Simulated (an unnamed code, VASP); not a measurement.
## Al2O3 (partly crystallised Al2O3 at 2000 K): VASP beside the unnamed code

Aim: how closely do two programs agree when they are given the same cell, functional and k mesh? Of the first pair: The structure shown is the start of the unnamed-code relaxation below; VASP solves that cell, so the two are compared at the walk's first step.

Main program and level: unnamed code; plane waves, with VASP 6.6.1 beside it; RPBE.

### 1. Set-up

The cell holds 150 atoms: 60 Al and 90 O. Its edges and angles: a = 11.733 Å, b = 11.347 Å, c = 11.441 Å, α = 85.5°, β = 90.7°, γ = 88.7°. As first built, before any earlier steps moved the atoms or strained the cell (in the runner's words): 150 atoms (60 Al, 90 O) placed at random at 3 g/cm^3, melted at 5000 K for 10 ps at fixed volume with the Morse and Coulomb pair potential with partial charges (Pedone, Malavasi, Menziani, Cormack and Segre, J. Phys. Chem. B 110, 11780 (2006)). Snapshot at the end of a hold of 10 ps at 2000 K and zero pressure.

### 2. The unnamed code: relaxation, RPBE

The unnamed code runs on its PAW soft_1 files.

The two programs are compared at the cell with which this relaxation starts, whose forces are those of its first step.

input.yaml reads:

```yaml
crystal:
  lattice:
    - [11.73203, 0.13579, -0.07784]
    - [0.13579, 11.33781, 0.44496]
    - [-0.07784, 0.44496, 11.43198]
  atoms:
    - { symbol: Al, position: [0.30991, 0.93945, 0.71555] }
    - { symbol: Al, position: [0.30509, 0.982, 0.18855] }
    - { symbol: Al, position: [0.29842, 0.65181, 0.39077] }
    - { symbol: Al, position: [0.81387, 0.95833, 0.72551] }
    - { symbol: Al, position: [0.81306, 0.9459, 0.23289] }
    - { symbol: Al, position: [0.23061, 0.4254, 0.17178] }
    - { symbol: Al, position: [0.58173, 0.28994, 0.69485] }
    - { symbol: Al, position: [0.82817, 0.21901, 0.82812] }
    - { symbol: Al, position: [0.34523, 0.21797, 0.57937] }
    - { symbol: Al, position: [0.18009, 0.79379, 0.23055] }
    - { symbol: Al, position: [0.49015, 0.78588, 0.39026] }
    - { symbol: Al, position: [0.96477, 0.78129, 0.883] }
    - { symbol: Al, position: [0.4579, 0.77012, 0.62161] }
    - { symbol: Al, position: [0.52351, 0.02815, 0.24718] }
    - { symbol: Al, position: [0.07484, 0.25263, 0.1864] }
    - { symbol: Al, position: [0.33173, 0.59909, 0.94146] }
    - { symbol: Al, position: [0.97765, 0.74779, 0.63693] }
    - { symbol: Al, position: [0.7087, 0.85254, 0.98946] }
    - { symbol: Al, position: [0.27881, 0.63802, 0.66436] }
    - { symbol: Al, position: [0.71008, 0.4926, 0.2664] }
    - { symbol: Al, position: [0.43544, 0.47817, 0.54263] }
    - { symbol: Al, position: [0.67812, 0.77972, 0.64317] }
    - { symbol: Al, position: [0.34587, 0.23846, 0.05918] }
    - { symbol: Al, position: [0.71825, 0.72128, 0.27392] }
    - { symbol: Al, position: [0.825, 0.23059, 0.56698] }
    - { symbol: Al, position: [0.32049, 0.37735, 0.80218] }
    - { symbol: Al, position: [0.19405, 0.83574, 0.96498] }
    - { symbol: Al, position: [0.96947, 0.4805, 0.27641] }
    - { symbol: Al, position: [0.07184, 0.28117, 0.69024] }
    - { symbol: Al, position: [0.44087, 0.49741, 0.26716] }
[... 114 atom lines left out ...]
    - { symbol: O, position: [0.95058, 0.64429, 0.52195] }
    - { symbol: O, position: [0.12005, 0.70818, 0.90458] }
    - { symbol: O, position: [0.38877, 0.35228, 0.19015] }
    - { symbol: O, position: [0.82863, 0.42572, 0.54078] }
    - { symbol: O, position: [0.69316, 0.6084, 0.65546] }
    - { symbol: O, position: [0.05301, 0.45099, 0.41619] }
kpoints:
  mp_grid: { grid: [1, 1, 1] }
hamiltonian:
  xc: rpbe
  pseudopotentials: { kind: paw, paw: { folder: soft_1 } }
scf:
  occupations: { method: fixed }
output:
  forces: true
  eigenvalues: true
  stress: true
relax:
  f_tol: 0.05
  max_steps: 70
```

Run with:

```console
$ dft run input.yaml --threads 4 --pin off --max-ram 8192MiB --backend cpu --events-out ev --progress --plain --runs-dir out
```

Numbers of over 12 decimals in the logs are rounded to 6 here.

Log:

```text
Warning: output.stress: scf.convergence.dr2_threshold = 1e-7 eV (the SCF's general default) is looser than the 1.08e-8 eV advised for a printed stress (1e-10 eV for each atom of the cell: 150, of which 108 are counted). What an SCF threshold leaves in a stress goes as its square root, and in the free energy as the threshold itself, and one threshold admits the most on a small cell: [figures from the program's tests c [...]
Engine: dft, aarch64-unknown-linux-gnu
Pseudopotentials: kind: paw
Pseudopotential: Al, paw, valence charge 3, recommended cutoff 420 eV (normal), soft_1/Al.paw
Pseudopotential: O, paw, valence charge 6, recommended cutoff 420 eV (normal), soft_1/O.paw
Functional definition: RPBE
  parameter kappa = 0.804
  parameter beta = 0.066725
  exchange = rpbe_x(kappa = kappa, mu = beta*pi^2/3)
  correlation = pbe_c(beta = beta)
Crystal: 150 atoms, lattice volume = 1518.019 Å³
Basis set: ecut = 420 eV, 29617 PW (Γ), exchange–correlation on 160×160×160 points (8 copies of the dense FFT grid, shifted against one another)
Bands: 510, of which v1, the nominal top of the filled ones, is band 360 counted from 1 (359 counted from 0)
Symmetry: 1 space group operations
Space group: P1 (ITA 1), of the structure as read, at distance tolerance 1.1e-4 Å
k-points: 1
Non-local potential: Al, projectors of the file, l = 0: 2, l = 1: 2, l = 2: 1
Non-local potential: O, projectors of the file, l = 0: 2, l = 1: 2, l = 2: 1
PAW form: soft (Blöchl's): semilocal exchange-correlation on the pseudo side does not see the compensation charge
PAW frozen core: Al, regenerated for the run's functional, and the local potential with it (the file was generated under x = pbe(κ = 0.804, μ = 0.219515), c = pbe(β = 0.066725))
PAW frozen core: O, regenerated for the run's functional, and the local potential with it (the file was generated under x = pbe(κ = 0.804, μ = 0.219515), c = pbe(β = 0.066725))
PAW one-centre angular grid: Al, 110 points (default); XC on 64 Gauss nodes
PAW one-centre angular grid: O, 110 points (default); XC on 64 Gauss nodes
Initial density: superposition of atomic densities (chi_scale 0.1, normalization cell, long waves kept (reshape's long-wave potential 0.07 eV rms))
Initial wavefunctions: pseudopotential atomic-orbital guess
Functional: x = rpbe, c = pbe(β = 0.066725)
SCF iter   1: F=—  HF=-83910.825849 eV  |F-HF|=—  |Δ(HF+E_count)|=         —  Δρ=1.23e-1  dr2=2.34e2  ethr=3.10e-3  ⟨swp⟩=4.0  Hψ=1696  notcnv=0  defer=148
preconditioner: auto → Resta (q_TF=auto, 2.409 Å⁻¹)  ε∞=3.3  [insulator: Δε(μ)=5.176 eV  Ē_g=16.961 eV  n_scr=362 (ndim 8)  ℏωp=25.6 eV  f_vac=0.003  ε∞_Penn≈3.3]
SCF iter   2: F=—  HF=-83853.972140 eV  |F-HF|=—  |Δ(HF+E_count)|=    5.69e1  Δρ=4.45e-2  dr2=1.54e1  ethr=3.10e-3  ⟨swp⟩=3.0  Hψ=956  notcnv=0  defer=147
SCF iter   3: F=—  HF=-83852.981672 eV  |F-HF|=—  |Δ(HF+E_count)|=   9.90e-1  Δρ=2.24e-2  dr2=5.10e0  ethr=2.14e-3  ⟨swp⟩=2.0  Hψ=591  notcnv=0  defer=146
SCF iter   4: F=—  HF=-83853.457237 eV  |F-HF|=—  |Δ(HF+E_count)|=   4.76e-1  Δρ=3.39e-3  dr2=1.26e-1  ethr=7.08e-4  ⟨swp⟩=3.0  Hψ=641  notcnv=0  defer=147
SCF iter   5: F=—  HF=-83853.491640 eV  |F-HF|=—  |Δ(HF+E_count)|=   3.44e-2  Δρ=1.45e-3  dr2=2.47e-2  ethr=1.75e-5  ⟨swp⟩=3.0  Hψ=875  notcnv=0  defer=148
SCF iter   6: F=—  HF=-83853.520252 eV  |F-HF|=—  |Δ(HF+E_count)|=   2.86e-2  Δρ=4.97e-4  dr2=3.89e-3  ethr=3.44e-6  ⟨swp⟩=3.0  Hψ=654  notcnv=0  defer=148
SCF iter   7: F=—  HF=-83853.526509 eV  |F-HF|=—  |Δ(HF+E_count)|=   6.26e-3  Δρ=3.15e-4  dr2=1.28e-3  ethr=5.40e-7  ⟨swp⟩=3.0  Hψ=730  notcnv=0  defer=148
SCF iter   8: F=—  HF=-83853.526972 eV  |F-HF|=—  |Δ(HF+E_count)|=   4.63e-4  Δρ=5.61e-5  dr2=5.93e-5  ethr=1.78e-7  ⟨swp⟩=2.0  Hψ=709  notcnv=0  defer=148
SCF iter   9: F=—  HF=-83853.527121 eV  |F-HF|=—  |Δ(HF+E_count)|=   1.49e-4  Δρ=4.26e-5  dr2=2.17e-5  ethr=8.24e-9  ⟨swp⟩=23.0  Hψ=3734  notcnv=0
[...]
- { symbol: Al, position: [0.473209, 0.788336, 0.878826] }
    - { symbol: Al, position: [0.093422, 0.585178, 0.031711] }
    - { symbol: Al, position: [0.078380, 0.994101, 0.316592] }
    - { symbol: Al, position: [0.577362, 0.294961, 0.177883] }
    - { symbol: Al, position: [0.595294, 0.580430, 0.036851] }
    - { symbol: Al, position: [0.328731, 0.961125, 0.461219] }
    - { symbol: Al, position: [0.551671, 0.321895, 0.930263] }
    - { symbol: Al, position: [0.827310, 0.330332, 0.066200] }
    - { symbol: Al, position: [0.064500, 0.309185, 0.934055] }
    - { symbol: Al, position: [0.572038, 0.274118, 0.442693] }
    - { symbol: Al, position: [0.964887, 0.488900, 0.545896] }
    - { symbol: Al, position: [0.836928, 0.584666, 0.911300] }
    - { symbol: Al, position: [1.007024, 0.734915, 0.393554] }
    - { symbol: Al, position: [0.704607, 0.519292, 0.537918] }
    - { symbol: Al, position: [0.204624, 0.430831, 0.436580] }
    - { symbol: Al, position: [0.826660, 0.202335, 0.313466] }
    - { symbol: Al, position: [0.499365, 0.068561, 0.935982] }
    - { symbol: O, position: [0.461374, 0.956082, 0.367775] }
    - { symbol: O, position: [0.806567, 0.838262, 0.874650] }
    - { symbol: O, position: [0.443131, 0.594322, 0.646818] }
    - { symbol: O, position: [0.329702, 0.124062, 0.453363] }
    - { symbol: O, position: [0.533763, 0.193552, 0.062705] }
    - { symbol: O, position: [0.860984, 0.038465, 0.103286] }
    - { symbol: O, position: [0.071501, 0.463198, 0.165378] }
    - { symbol: O, position: [0.688100, 0.606698, 0.905065] }
    - { symbol: O, position: [0.247440, 0.539647, 0.053432] }
    - { symbol: O, position: [0.191190, 0.283165, 0.810422] }
    - { symbol: O, position: [0.838593, 0.421302, 0.231628] }
    - { symbol: O, position: [0.559141, 0.750770, 0.753040] }
    - { symbol: O, position: [0.189824, 0.289419, 0.310022] }
    - { symbol: O, position: [0.545657, 0.190078, 0.830248] }
    - { symbol: O, position: [0.217455, 0.936503, 0.577667] }
    - { symbol: O, position: [0.187385, 0.294430, 0.541167] }
    - { symbol: O, position: [0.972975, 0.255138, 0.307714] }
    - { symbol: O, position: [0.789435, 0.837104, 0.364094] }
    - { symbol: O, position: [0.535392, 0.177071, 0.592895] }
    - { symbol: O, position: [0.465445, 0.953553, 0.833157] }
    - { symbol: O, position: [0.756396, 0.228288, 0.961158] }
    - { symbol: O, position: [0.972983, 0.262108, 0.063694] }
    - { symbol: O, position: [0.925167, 0.667380, 0.013302] }
    - { symbol: O, position: [0.526770, 0.189690, 0.307662] }
[...]
- { symbol: O, position: [0.574500, 0.773427, 0.268449] }
    - { symbol: O, position: [0.743875, 0.243270, 0.697171] }
    - { symbol: O, position: [0.955462, 0.648312, 0.521789] }
    - { symbol: O, position: [0.116436, 0.711541, 0.909518] }
    - { symbol: O, position: [0.384942, 0.354116, 0.191850] }
    - { symbol: O, position: [0.828509, 0.432993, 0.546215] }
    - { symbol: O, position: [0.688421, 0.608382, 0.658433] }
    - { symbol: O, position: [0.047680, 0.453301, 0.414502] }
```

It took 2.4 min on 4 threads of Arm Neoverse V2, shared host; peak memory 2.2 GiB.

### 3. VASP: single point, RPBE, start cell, pair 1

The same cell, functional and mesh now go to VASP, with its own data sets.

Lines of VASP's logs that name or quote its potential files are left out.

INCAR reads:

```
SYSTEM = Al2O3
PREC = Accurate
ENCUT = 520
EDIFF = 1E-06
NELM = 120
ISMEAR = 0
SIGMA = 0.01
LREAL = Auto
ALGO = Normal
GGA = RP
NBANDS = 465
LORBIT = 11
LWAVE = .FALSE.
LCHARG = .FALSE.
ISIF = 2
LASPH = .TRUE.
GGA_COMPAT = .FALSE.
EFERMI = MIDGAP
```

POSCAR reads:

```
Al2O3
1.0
   11.7320300000      0.1357900000     -0.0778400000
    0.1357900000     11.3378100000      0.4449600000
   -0.0778400000      0.4449600000     11.4319800000
Al O
60 90
Direct
    0.3099062898      0.9394520277      0.7155457350
    0.3050904559      0.9820039953      0.1885496426
    0.2984230702      0.6518101061      0.3907721871
    0.8138695703      0.9583297872      0.7255115199
    0.8130633869      0.9459028817      0.2328905323
    0.2306084771      0.4254041418      0.1717780067
    0.5817335420      0.2899437901      0.6948462777
    0.8281705388      0.2190073611      0.8281168511
    0.3452258486      0.2179718881      0.5793732677
    0.1800930287      0.7937918181      0.2305473622
    0.4901507195      0.7858829416      0.3902619545
    0.9647726578      0.7812878458      0.8830015504
    0.4579013472      0.7701159630      0.6216134250
    0.5235085621      0.0281473035      0.2471772591
    0.0748382321      0.2526323375      0.1863993921
    0.3317271711      0.5990877196      0.9414599721
    0.9776514158      0.7477931522      0.6369292411
    0.7086969510      0.8525363025      0.9894629292
    0.2788074205      0.6380181612      0.6643564639
    0.7100771154      0.4926031676      0.2664003696
    0.4354410354      0.4781719863      0.5426293016
    0.6781167641      0.7797213314      0.6431729066
    0.3458673425      0.2384590138      0.0591776395
    0.7182541184      0.7212842796      0.2739215995
    0.8249997598      0.2305903392      0.5669809170
    0.3204902603      0.3773516453      0.8021830491
    0.1940524182      0.8357409461      0.9649801477
    0.9694714752      0.4805039352      0.2764139395
    0.0718416556      0.2811668596      0.6902377496
    0.4408659331      0.4974116241      0.2671618327
[... 114 atom lines left out ...]
    0.9505805830      0.6442932379      0.5219488202
    0.1200515906      0.7081787881      0.9045793976
    0.3887703259      0.3522813457      0.1901517300
    0.8286277324      0.4257220536      0.5407786838
    0.6931627908      0.6083997277      0.6554632049
    0.0530135409      0.4509878182      0.4161881874
```

KPOINTS reads:

```
Automatic mesh
0
Gamma
1 1 1
0 0 0
```

Potentials, in the order of the species: Al and O (PBE family, release 64).

Run with:

```console
$ export OMP_NUM_THREADS=3
$ mpirun -np 1 vasp_gam
```

Log:

```text
[banner, memory and clock lines left out]
running    1 mpi-ranks, on    1 nodes
[...]
Offloading initialized ...    1 GPUs detected
[...]
|                                                                             |
|               ----> ADVICE to this user running VASP <----                  |
|                                                                             |
|     You enforced a specific xc type in the INCAR file but a different       |
|     [... a line on the potential file left out ...]
|     I HOPE YOU KNOW WHAT YOU ARE DOING!                                     |
|                                                                             |

 LDA part: xc-table for (Slater+PW92), standard interpolation
 POSCAR, INCAR and KPOINTS ok, starting setup
[...]
entering main loop
       N       E                     dE             d eps       ncg     rms          rms(c)
DAV:   1     0.607109344377E+04    0.60711E+04   -0.42678E+05   946   0.154E+03
DAV:   2    -0.678272897445E+03   -0.67494E+04   -0.65139E+04  1147   0.364E+02
DAV:   3    -0.117290806702E+04   -0.49464E+03   -0.49096E+03  1124   0.102E+02
DAV:   4    -0.118137062232E+04   -0.84626E+01   -0.84281E+01  1100   0.149E+01
[...]
DAV:  17    -0.104940477956E+04    0.43234E-05   -0.37278E-05  1108   0.148E-02    0.102E-02
DAV:  18    -0.104940477993E+04   -0.36641E-06   -0.16101E-05  1076   0.703E-03    0.539E-03
DAV:  19    -0.104940477922E+04    0.70877E-06   -0.32876E-06   892   0.413E-03
   1 F= -.10494048E+04 E0= -.10494048E+04  d E =0.000000E+00
```

OUTCAR, selected parts (step 3):

```text
  FREE ENERGIE OF THE ION-ELECTRON SYSTEM (eV)
  ---------------------------------------------------
  free  energy   TOTEN  =     -1049.4047792173 eV

  energy  without entropy=    -1049.4047792173  energy(sigma->0) =    -1049.40477922

[... 1 further part left out ...]
```

The run ends at a pressure of -5.91 GPa, with forces up to 0.30 eV/Å.

### 4. Comparison

Known differences besides the potentials themselves: fixed occupations in the unnamed code, narrow Gaussian smearing in VASP; the cutoff is 420 eV in the unnamed code and 520 eV in VASP (PREC = Accurate, projectors in real space); the unnamed code makes its cores anew for this functional, VASP keeps those of its PBE data sets. Total energies have different zeros and are not compared.

Forces on 9 of the 150 atoms, those with the largest forces and the largest differences (eV/Å; atoms numbered as in POSCAR):

```csv
atom,"unnamed code x, y, z","VASP x, y, z"
Al6,"-0.042, 0.106, -0.063","-0.048, 0.145, -0.084"
Al11,"0.088, 0.143, 0.041","0.118, 0.157, 0.046"
Al33,"0.236, 0.074, -0.091","0.269, 0.079, -0.108"
Al51,"0.125, 0.044, -0.191","0.152, 0.045, -0.206"
Al55,"-0.080, -0.180, 0.153","-0.088, -0.187, 0.158"
O95,"-0.085, -0.139, 0.212","-0.100, -0.152, 0.215"
O107,"-0.061, 0.128, 0.179","-0.069, 0.140, 0.197"
O117,"-0.121, 0.032, 0.220","-0.135, 0.039, 0.228"
O137,"-0.219, -0.132, -0.067","-0.230, -0.141, -0.066"
```

The forces differ by 9.8 meV/Å r.m.s., which is 10.9 % of the r.m.s. force of 0.089 eV/Å (both taken over all components).

### 5. The unnamed code: relaxation, RPBE

This run makes the geometry at which the two programs are then compared.

The structure compared here is the end of the unnamed-code relaxation.

This is the run of step 2 again, met here at its other cell.

### 6. VASP: single point, RPBE, relaxed atoms in a fixed cell, pair 2

The same cell, functional and mesh now go to VASP, with its own data sets.

Edit INCAR of step 3 so:

```diff
@@ -2,3 +2,3 @@
 PREC = Accurate
-ENCUT = 520
+ENCUT = 600
 EDIFF = 1E-06
```

POSCAR reads:

```
Al2O3
1.0
   11.7320300000      0.1357900000     -0.0778400000
    0.1357900000     11.3378100000      0.4449600000
   -0.0778400000      0.4449600000     11.4319800000
Al O
60 90
Direct
    0.3066000000      0.9391900000      0.7080900000
    0.3030200000      0.9858800000      0.1765100000
    0.3062500000      0.6523900000      0.3902600000
    0.8163300000      0.9519800000      0.7286200000
    0.8061200000      0.9494800000      0.2363100000
    0.2292600000      0.4268300000      0.1716000000
    0.5879700000      0.2889400000      0.6978300000
    0.8315100000      0.2142300000      0.8275200000
    0.3416600000      0.2193900000      0.5775900000
    0.1868100000      0.7868900000      0.2266700000
    0.5024300000      0.8040500000      0.3962800000
    0.9636800000      0.7825800000      0.8873000000
    0.4554000000      0.7639100000      0.6211100000
    0.5196100000      0.0365700000      0.2430400000
    0.0776300000      0.2505600000      0.1851000000
    0.3326200000      0.5979300000      0.9404800000
    0.9754900000      0.7489300000      0.6401300000
    0.7080400000      0.8558900000      0.9937100000
    0.2739600000      0.6350000000      0.6677700000
    0.7111900000      0.4925400000      0.2705700000
    0.4335500000      0.4750700000      0.5440300000
    0.6778500000      0.7773700000      0.6495500000
    0.3468000000      0.2397500000      0.0594800000
    0.7208700000      0.7194300000      0.2777400000
    0.8240500000      0.2149000000      0.5683300000
    0.3159300000      0.3777500000      0.7998400000
    0.1964400000      0.8362400000      0.9588600000
    0.9691400000      0.4870300000      0.2740800000
    0.0664900000      0.2786600000      0.6853600000
    0.4407500000      0.4946700000      0.2670900000
[... 114 atom lines left out ...]
    0.9554600000      0.6483100000      0.5217900000
    0.1164400000      0.7115400000      0.9095200000
    0.3849400000      0.3541200000      0.1918500000
    0.8285100000      0.4329900000      0.5462100000
    0.6884200000      0.6083800000      0.6584300000
    0.0476800000      0.4533000000      0.4145000000
```

KPOINTS is that of step 3.

Log:

```text
[banner, memory and clock lines left out]
running    1 mpi-ranks, on    1 nodes
[...]
Offloading initialized ...    1 GPUs detected
[...]
[... a notice as in an earlier step ...]

 LDA part: xc-table for (Slater+PW92), standard interpolation
 POSCAR, INCAR and KPOINTS ok, starting setup
[...]
entering main loop
       N       E                     dE             d eps       ncg     rms          rms(c)
DAV:   1     0.655329212285E+04    0.65533E+04   -0.46221E+05   930   0.173E+03
DAV:   2    -0.627708025765E+03   -0.71810E+04   -0.69287E+04  1139   0.383E+02
DAV:   3    -0.117571637867E+04   -0.54801E+03   -0.54397E+03  1108   0.109E+02
DAV:   4    -0.118548745215E+04   -0.97711E+01   -0.97315E+01  1092   0.161E+01
[...]
DAV:  17    -0.105019647969E+04    0.16499E-05   -0.30040E-05  1108   0.135E-02    0.862E-03
DAV:  18    -0.105019648024E+04   -0.54901E-06   -0.12611E-05  1060   0.627E-03    0.490E-03
DAV:  19    -0.105019647956E+04    0.68414E-06   -0.25892E-06   732   0.385E-03
   1 F= -.10501965E+04 E0= -.10501965E+04  d E =0.000000E+00
```

From OUTCAR (step 6):

```text
  FREE ENERGIE OF THE ION-ELECTRON SYSTEM (eV)
  ---------------------------------------------------
  free  energy   TOTEN  =     -1050.1964795582 eV

  energy  without entropy=    -1050.1964795582  energy(sigma->0) =    -1050.19647956

[... 1 part as in an earlier step ...]
```

The run ends at a pressure of -3.35 GPa, with forces up to 0.048 eV/Å.

### 7. Comparison

What differs besides the data sets and the points named for the pairs above, as far as they apply: the cutoff is 420 eV in the unnamed code and 600 eV in VASP (PREC = Accurate, projectors in real space). Total energies have different zeros and are not compared.

Compared:

```csv
quantity,unnamed code,VASP,difference
pressure (GPa),-2.58,-3.35,+0.76
gap on the k mesh (eV),3.308,3.288,+0.020
```

The largest component of a force difference here is 37 meV/Å. A gap on the mesh is an upper bound, since the band edges may lie between its points.

### 8. Summary of results

```yaml
r_m_s_force_difference_single_point_rpbe_start_cell_pair_1: 9.8 meV/Å
difference_in_gap_on_the_k_mesh_single_point_rpbe_relaxed_atoms_in_a_fixed_cell_pair_2: 0.020 eV
r_m_s_force_difference_single_point_rpbe_relaxed_atoms_in_a_fixed_cell_pair_2: 10 meV/Å
difference_in_pressure_single_point_rpbe_relaxed_atoms_in_a_fixed_cell_pair_2: 0.76 GPa
```

The r.m.s. force difference is 10 meV/Å (single point, RPBE, relaxed atoms in a fixed cell, pair 2), within the 12 meV/Å picked in this series as the mark of a large difference. How closely two codes agree says nothing of how well the functional describes the real material.

[Lines on the potential files, build, host, timing and source positions are cut from VASP's logs without a mark.]

[Logs are printed without paths, hosts, clocks, repeated set-up lines and the standing remarks that a program may print on its own settings, such as how far it seeks lower states.]

[Hosts, paths, dates, database ids (printed as entryN), source tags and the programs' standing remarks are cut or masked in the printed files.]

[VASP runs that did not converge can be left out without a line of their own.]
